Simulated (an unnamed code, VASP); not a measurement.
## MoS2: VASP beside the unnamed code

One calculation is typed for both programs; each brings its own data sets. How far apart do they land? The structure shown comes from an earlier run, which isn't shown and may have moved the atoms alone.

Main program and level: unnamed code; plane waves, with VASP 6.6.1 beside it; PBEsol.

### Step 1. Set-up

It takes space group P6_3/mmc (No. 194, hexagonal). The conventional cell has a = 3.169 Å, b = 3.169 Å, c = 12.324 Å, α = 90.00°, β = 90.00°, γ = 120.00°. Nearest to Mo lie 6 S at 2.40 Å. Nearest to S lie 3 Mo at 2.40 Å. Farther neighbours and most contacts between anions are not listed.

### Step 2. The unnamed code: elastic constants, PBEsol

The unnamed code runs on its default PAW (the set named soft_2) files.

Elastic constants are differences of stresses under small strains, so they test the stress and the mesh.

The input, input.yaml:

```yaml
crystal:
  lattice:
    - [3.169, 0.0, 0.0]
    - [-1.5845, 2.7444345046, 0.0]
    - [0.0, 0.0, 12.324]
  atoms:
    - { symbol: Mo, position: [0.3333333333, 0.6666666667, 0.25] }
    - { symbol: Mo, position: [0.6666666667, 0.3333333333, 0.75] }
    - { symbol: S, position: [0.3333333333, 0.6666666667, 0.6243300453] }
    - { symbol: S, position: [0.6666666667, 0.3333333333, 0.1243300453] }
    - { symbol: S, position: [0.3333333333, 0.6666666667, 0.8756699547] }
    - { symbol: S, position: [0.6666666667, 0.3333333333, 0.3756699547] }
kpoints:
  mp_grid: { grid: [9, 9, 2] }
hamiltonian:
  xc: pbesol
scf:
  occupations: { method: gaussian, width: 0.02 }
output:
  forces: true
  stress: true
  eigenvalues: true
elastic:
  mode: relaxed_ion
  stencil: two_point
```

Launch:

```
$ dft run input.yaml --threads 4 --pin off --max-ram 16384MiB --backend cpu --events-out ev --progress --plain --runs-dir out
```

Numbers of over 12 decimals in the logs are rounded to 6 here.

Output:

```text
Engine: dft, aarch64-unknown-linux-gnu
Pseudopotentials: kind: paw
Pseudopotential: Mo, paw, valence charge 14, recommended cutoff 420 eV (normal), Mo.paw
Pseudopotential: S, paw, valence charge 6, recommended cutoff 420 eV (normal), S.paw
Functional definition: PBEsol
  exchange = pbesol_x
  correlation = pbesol_c
Crystal: 6 atoms, lattice volume = 107.183 Å³
Basis set: ecut = 420 eV, 2081 PW (Γ), exchange–correlation on 48×48×180 points (8 copies of the dense FFT grid, shifted against one another)
Bands: 32, of which v1, the nominal top of the filled ones, is band 26 counted from 1 (25 counted from 0)
Symmetry: 24 space group operations
Space group: P63/mmc (ITA 194), of the structure as read, at distance tolerance 4.8e-5 Å
k-points: 24 of 162
Non-local potential: Mo, projectors of the file, l = 0: 3, l = 1: 2, l = 2: 2, l = 3: 1
Non-local potential: S, projectors of the file, l = 0: 2, l = 1: 2, l = 2: 2
PAW form: soft (Blöchl's): semilocal exchange-correlation on the pseudo side does not see the compensation charge
PAW frozen core: Mo, regenerated for the run's functional, and the local potential with it (the file was generated under x = pbe(κ = 0.804, μ = 0.219515), c = pbe(β = 0.066725))
PAW frozen core: S, regenerated for the run's functional, and the local potential with it (the file was generated under x = pbe(κ = 0.804, μ = 0.219515), c = pbe(β = 0.066725))
PAW one-centre angular grid: Mo, 590 points (default); XC on 64 Gauss nodes
PAW one-centre angular grid: S, 110 points (default); XC on 64 Gauss nodes
Initial density: superposition of atomic densities (neutral atoms: chi_scale 0, normalization atom), corrected by the library's trained network
Initial wavefunctions: pseudopotential atomic-orbital guess
Functional: x = pbesol(κ = 0.804, μ = 0.123457), c = pbesol(β = 0.046)
SCF iter   1: F=—  HF=-13340.320007 eV  |F-HF|=—  |Δ(HF+E_count)|=         —  Δρ=6.69e-3  dr2=3.39e-2  ethr=1.77e-3  ⟨swp⟩=6.9  Hψ=3379  notcnv=0
preconditioner: auto → Resta (q_TF=auto, 2.418 Å⁻¹)  ε∞=8.6  [insulator: Δε(μ)=0.913 eV  Ē_g=7.782 eV  σ=0.020 eV  W_gap=1.00  n_scr=26 (ndim 8)  ℏωp=21.5 eV  f_vac=0.017  D(μ)=0.00/eV (n_scr^D=0)  ε∞_Penn≈8.6]
SCF iter   2: F=—  HF=-13340.322188 eV  |F-HF|=—  |Δ(HF+E_count)|=   2.18e-3  Δρ=3.60e-3  dr2=6.74e-3  ethr=6.53e-5  ⟨swp⟩=2.7  Hψ=1481  notcnv=0  defer=35
SCF iter   3: F=—  HF=-13340.323641 eV  |F-HF|=—  |Δ(HF+E_count)|=   1.45e-3  Δρ=1.70e-3  dr2=1.68e-3  ethr=1.30e-5  ⟨swp⟩=2.2  Hψ=1135  notcnv=0  defer=35
SCF iter   4: F=—  HF=-13340.324117 eV  |F-HF|=—  |Δ(HF+E_count)|=   4.76e-4  Δρ=1.77e-4  dr2=8.12e-5  ethr=3.23e-6  ⟨swp⟩=2.0  Hψ=1134  notcnv=0  defer=35
SCF iter   5: F=—  HF=-13340.324148 eV  |F-HF|=—  |Δ(HF+E_count)|=   3.13e-5  Δρ=4.79e-5  dr2=4.54e-6  ethr=1.56e-7  ⟨swp⟩=2.0  Hψ=1045  notcnv=0  defer=35
SCF iter   6: F=—  HF=-13340.324150 eV  |F-HF|=—  |Δ(HF+E_count)|=   1.88e-6  Δρ=1.21e-5  dr2=3.75e-7  ethr=8.73e-9  ⟨swp⟩=2.0  Hψ=1054  notcnv=0  defer=35
SCF iter   7: F=—  HF=-13340.324151 eV  |F-HF|=—  |Δ(HF+E_count)|=   3.00e-7  Δρ=3.29e-6  dr2=1.35e-8  ethr=7.21e-10  ⟨swp⟩=2.0  Hψ=1130  notcnv=0  defer=35
SCF iter   8: F=—  HF=-13340.324151 eV  |F-HF|=—  |Δ(HF+E_count)|=   1.63e-8  Δρ=5.73e-7  dr2=3.18e-10  ethr=2.60e-11  ⟨swp⟩=2.0  Hψ=1141  notcnv=0  defer=35
SCF iter   9: F=—  HF=-13340.324151 eV  |F-HF|=—  |Δ(HF+E_count)|=  4.78e-10  Δρ=1.03e-7  dr2=1.18e-11  ethr=6.12e-13 (applied; sched 1.00e-12)  ⟨swp⟩=2.0  Hψ=1151  notcnv=0  defer=35
SCF iter  10: F=—  HF=-13340.324151 eV  |F-HF|=—  |Δ(HF+E_count)|=  1.09e-11  Δρ=2.47e-8  dr2=7.39e-13  ethr=2.27e-14 (applied; sched 1.00e-12)  ⟨swp⟩=2.0  Hψ=1136  notcnv=0  defer=35
SCF iter  11: F=-13340.324151 eV  HF=-13340.324151 eV  |F-HF|=0.00e0  |Δ(HF+E_count)|=    0.00e0  Δρ=5.72e-9  dr2=4.40e-14  ethr=1.00e-12  ⟨swp⟩=8.2  Hψ=3015  notcnv=0
SCF 1 converged in 11 iterations: F = -13340.324151 eV  dr2 = 4.40e-14
  greatest PAW one-centre occupation: 0.999 electrons in one spin orbital (limit 2), on the Mo atom at site 1 (counted from 0), in its partial waves of l = 0
relax step   1: F+E_penalty+E_count = -13340.32415069 eV  Δ(F+E_penalty+E_count) = +0.000e0 eV  max|allowed force component| = 6.463e-4 eV/Å  Δτ_max = 0.0000 Å  (11 SCF iters, accepted)
[...]
relax step   4: F+E_penalty+E_count = -13340.32413113 eV  Δ(F+E_penalty+E_count) = -1.311e-8 eV  max|allowed force component| = 2.292e-4 eV/Å  Δτ_max = 0.0001 Å  (9 SCF iters, accepted)
[...]
relax step   5: F+E_penalty+E_count = -13340.32413114 eV  Δ(F+E_penalty+E_count) = -5.472e-9 eV  max|allowed force component| = 2.554e-6 eV/Å  Δτ_max = 0.0000 Å  (7 SCF iters, accepted)
iter 1 solved again at ethr=1.00e-12 eV; its pass at ethr=3.10e-3 eV (dr2=1.20e-10 eV) is discarded
SCF iter   1: F=—  HF=-13340.324121 eV  |F-HF|=—  |Δ(HF+E_count)|=         —  Δρ=3.92e-7  dr2=1.17e-10  ethr=1.00e-12  ⟨swp⟩=3.0  Hψ=8062  notcnv=0
SCF iter   2: F=—  HF=-13340.324131 eV  |F-HF|=—  |Δ(HF+E_count)|=   1.06e-5  Δρ=2.63e-7  dr2=1.23e-10  ethr=2.25e-13 (applied; sched 1.00e-12)  ⟨swp⟩=3.5  Hψ=3711  notcnv=0
SCF iter   3: F=—  HF=-13340.324131 eV  |F-HF|=—  |Δ(HF+E_count)|=  1.46e-11  Δρ=1.43e-7  dr2=1.85e-11  ethr=2.37e-13 (applied; sched 1.00e-12)  ⟨swp⟩=1.6  Hψ=1660  notcnv=0
SCF iter   4: F=—  HF=-13340.324131 eV  |F-HF|=—  |Δ(HF+E_count)|=  1.82e-12  Δρ=1.02e-7  dr2=8.32e-12  ethr=3.56e-14 (applied; sched 1.00e-12)  ⟨swp⟩=1.0  Hψ=1600  notcnv=0
SCF iter   5: F=—  HF=-13340.324131 eV  |F-HF|=—  |Δ(HF+E_count)|=  3.64e-12  Δρ=4.56e-8  dr2=1.39e-12  ethr=1.60e-14 (applied; sched 1.00e-12)  ⟨swp⟩=1.1  Hψ=1611  notcnv=0
SCF iter   6: F=—  HF=-13340.324131 eV  |F-HF|=—  |Δ(HF+E_count)|=    0.00e0  Δρ=2.76e-8  dr2=6.44e-13  ethr=2.67e-15 (applied; sched 1.00e-12)  ⟨swp⟩=1.0  Hψ=1600  notcnv=0
SCF iter   7: F=—  HF=-13340.324131 eV  |F-HF|=—  |Δ(HF+E_count)|=  3.64e-12  Δρ=2.97e-8  dr2=6.64e-13  ethr=1.24e-15 (applied; sched 1.00e-12)  ⟨swp⟩=1.0  Hψ=1600  notcnv=0
SCF iter   8: F=-13340.324131 eV  HF=-13340.324131 eV  |F-HF|=3.64e-12  |Δ(HF+E_count)|=  1.82e-12  Δρ=5.87e-9  dr2=2.41e-14  ethr=1.00e-12  ⟨swp⟩=3.0  Hψ=5469  notcnv=0
SCF 34 converged in 8 iterations: F = -13340.324131 eV  dr2 = 2.41e-14
SCF converged after 10 iterations
Free energy (F): -13340.324151 eV
Harris-Foulkes:  -13340.324151 eV  (|F-HF|=0.00e0)
Internal energy: -13340.324151 eV  (E = F + TS)
E sigma→0 (E₀):  -13340.324151 eV
Fermi energy:    11.320613 eV
--- Per-component energies (eV) ---
  E_band       = -317.413209
  E_kinetic    = 1311.700870
  E_local      = -3972.985526  (includes V_loc(G=0)·N_el)
  E_nonlocal   = 402.794783
  E_hartree    = 1529.602509
  E_xc         = -751.048756
  E_vxc        = -808.761320  (∫ρ·V_xc dr)
  E_paw        = -8623.738763  (= ΣΔE_a)
  E_vpaw       = -309.367104  (= ΣTr[D̂ρ^β])
  E_aug_tail   = 0.000070  (compensation charges beyond the density's cutoff)
  E_ewald      = -3237.315734
  E_core_change = 0.666396  (= ΣΔE_core)
  E_smearing   = -0.000000  (= −TS)
  E_closure    = 0.000000  (closes the sum)
  Σ components = -13340.324151   (vs F -13340.324151, Δ=0.00e0)
--- Forces (eV/Å), atoms counted from 1 ---
  atom   1  Mo    -0.00000000    -0.00000000     0.00000000
  atom   2  Mo     0.00000000     0.00000000     0.00000000
  atom   3  S      0.00000000     0.00000000     0.00000003
  atom   4  S      0.00000000    -0.00000000     0.00000003
  atom   5  S      0.00000000     0.00000000    -0.00000003
  atom   6  S      0.00000000    -0.00000000    -0.00000003
  max |Σ_I F_I| component: 2.31e-18 eV/Å
--- Stress (GPa, compression-positive) ---
       -2.300619       0.000000      -0.000000
        0.000000      -2.300619      -0.000000
       -0.000000      -0.000000       0.455151
  P = ⅓ Tr σ = -1.3820 GPa (-13.820 kbar)
--- Band table (eV; the first three rows and the last of 24) ---
  k-point 0: bands = [... 22 lower, 8.6010, 9.6433, 9.6820, 10.8569, 12.9131, 12.9131, 12.9366, 12.9366, ... 2 higher]
  k-point 1: bands = [... 22 lower, 8.5795, 8.5795, 10.5824, 10.5824, 12.9186, 12.9186, 12.9186, 12.9186, ... 2 higher]
  k-point 2: bands = [... 22 lower, 8.7469, 9.6865, 9.8061, 10.4855, 12.7147, 12.7357, 12.8188, 12.9153, ... 2 higher]
  k-point 23: bands = [... 22 lower, 7.9776, 7.9776, 10.0768, 10.0768, 11.7956, 11.7956, 13.1333, 13.1333, ... 2 higher]
--- Elastic constants: 3 strain directions × 2 members + reference (group order 24) ---
  dense FFT box of the reference and of every strained cell: 24×24×90
  strains applied: 11, 33, 23; error gains: componentwise 1.00 (the most a stress slope's error grows in a printed constant), spectral 1.41 (1 for all six strains in a standard setting)
  reference relaxed by the batch: 3 steps; max|allowed force component| 6.46e-4 eV/Å at the deck's positions, 2.11e-8 at the last accepted step, 3.02e-8 by the solve of record
  largest displacement 3.3e-5 Å; the constants are those of the deck's cell at these positions:
  atoms:
    - { symbol: Mo, position: [0.333333, 0.666667, 0.250000] }
    - { symbol: Mo, position: [0.666667, 0.333333, 0.75] }
    - { symbol: S, position: [0.333333, 0.666667, 0.624327] }
    - { symbol: S, position: [0.666667, 0.333333, 0.124327] }
    - { symbol: S, position: [0.333333, 0.666667, 0.875673] }
    - { symbol: S, position: [0.666667, 0.333333, 0.375673] }
  C = ∂σ_k/∂η_j (tension-positive GPa; Voigt order 11 22 33 23 13 12):
       215.636     52.880      4.311     -0.000      0.000     -0.000
        52.880    215.636      4.311     -0.000      0.000      0.000
         7.054      7.054     32.786      0.000     -0.000      0.000
        -0.000      0.000      0.000     14.774     -0.000      0.000
         0.000      0.000      0.000     -0.000     14.774      0.000
         0.000      0.000     -0.000      0.000      0.000     81.378
  reference stress σ⁰ (GPa):      2.301      2.301     -0.455      0.000      0.000     -0.000
  C* (energy form; C + prestress term) asymmetry max|C*_kj − C*_jk| = 1.298e-2 GPa — a small one proves nothing (zero by symmetry where the batch's group is 432, −43m or m−3m); a large one is finite-difference/SCF noise where every solve meets its electron count
  moduli (Voigt/Reuss/Hill, GPa): K = 65.84/28.07/46.95   G = 48.84/24.37/36.61   E = 87.17   ν = 0.191
  mechanically stable: yes (min eigenvalue of sym C = 14.77 GPa)
  strain η (Voigt 11):  stress-route row diagonal C_11 = 215.64 GPa, energy-path curvature d²(F+E_count+ΔE)/dδ²/Ω₀ = 215.66 GPa
         δ    σ_11 (GPa)             F (eV)   n_scf  n_hpsi   n_pw
    -2.000e-3       1.8659      -13340.3269391      10   29779   2106   relax 5 steps, max|allowed force component| 1.44e-5 eV/Å
     2.000e-3       2.7284      -13340.3207826       8   27371   2118   relax 4 steps, max|allowed force component| 1.75e-7 eV/Å
  strain η (Voigt 33):  stress-route row diagonal C_33 = 32.79 GPa, energy-path curvature d²(F+E_count+ΔE)/dδ²/Ω₀ = 32.73 GPa
         δ    σ_33 (GPa)             F (eV)   n_scf  n_hpsi   n_pw
    -2.000e-3      -0.5223      -13340.3234945       8   12488   2106   relax 3 steps, max|allowed force component| 1.08e-6 eV/Å
     2.000e-3      -0.3912      -13340.3247185       9   12739   2122   relax 3 steps, max|allowed force component| 1.32e-6 eV/Å
  strain η (Voigt 23):  stress-route row diagonal C_44 = 14.77 GPa, energy-path curvature d²(F+E_count+ΔE)/dδ²/Ω₀ = 14.32 GPa
         δ    σ_23 (GPa)             F (eV)   n_scf  n_hpsi   n_pw
    -2.000e-3      -0.0295      -13340.3241311      10   28220   2113   relax 4 steps, max|allowed force component| 5.52e-6 eV/Å
     2.000e-3       0.0295      -13340.3241311       8   26155   2113   relax 5 steps, max|allowed force component| 2.55e-6 eV/Å
```

It took 71 s on 4 threads of Arm Neoverse V1, shared host; peak memory 0.53 GiB.

(Part 1 of 2 ends here.)

[Lines on the potential files, build, host, timing and source positions are cut from VASP's logs without a mark.]

[Logs are printed without paths, hosts, clocks, repeated set-up lines and the standing remarks that a program may print on its own settings, such as how far it seeks lower states.]

[Hosts, paths, dates, database ids (printed as entryN), source tags and the programs' standing remarks are cut or masked in the printed files.]

[VASP runs that did not converge can be left out without a line of their own.]
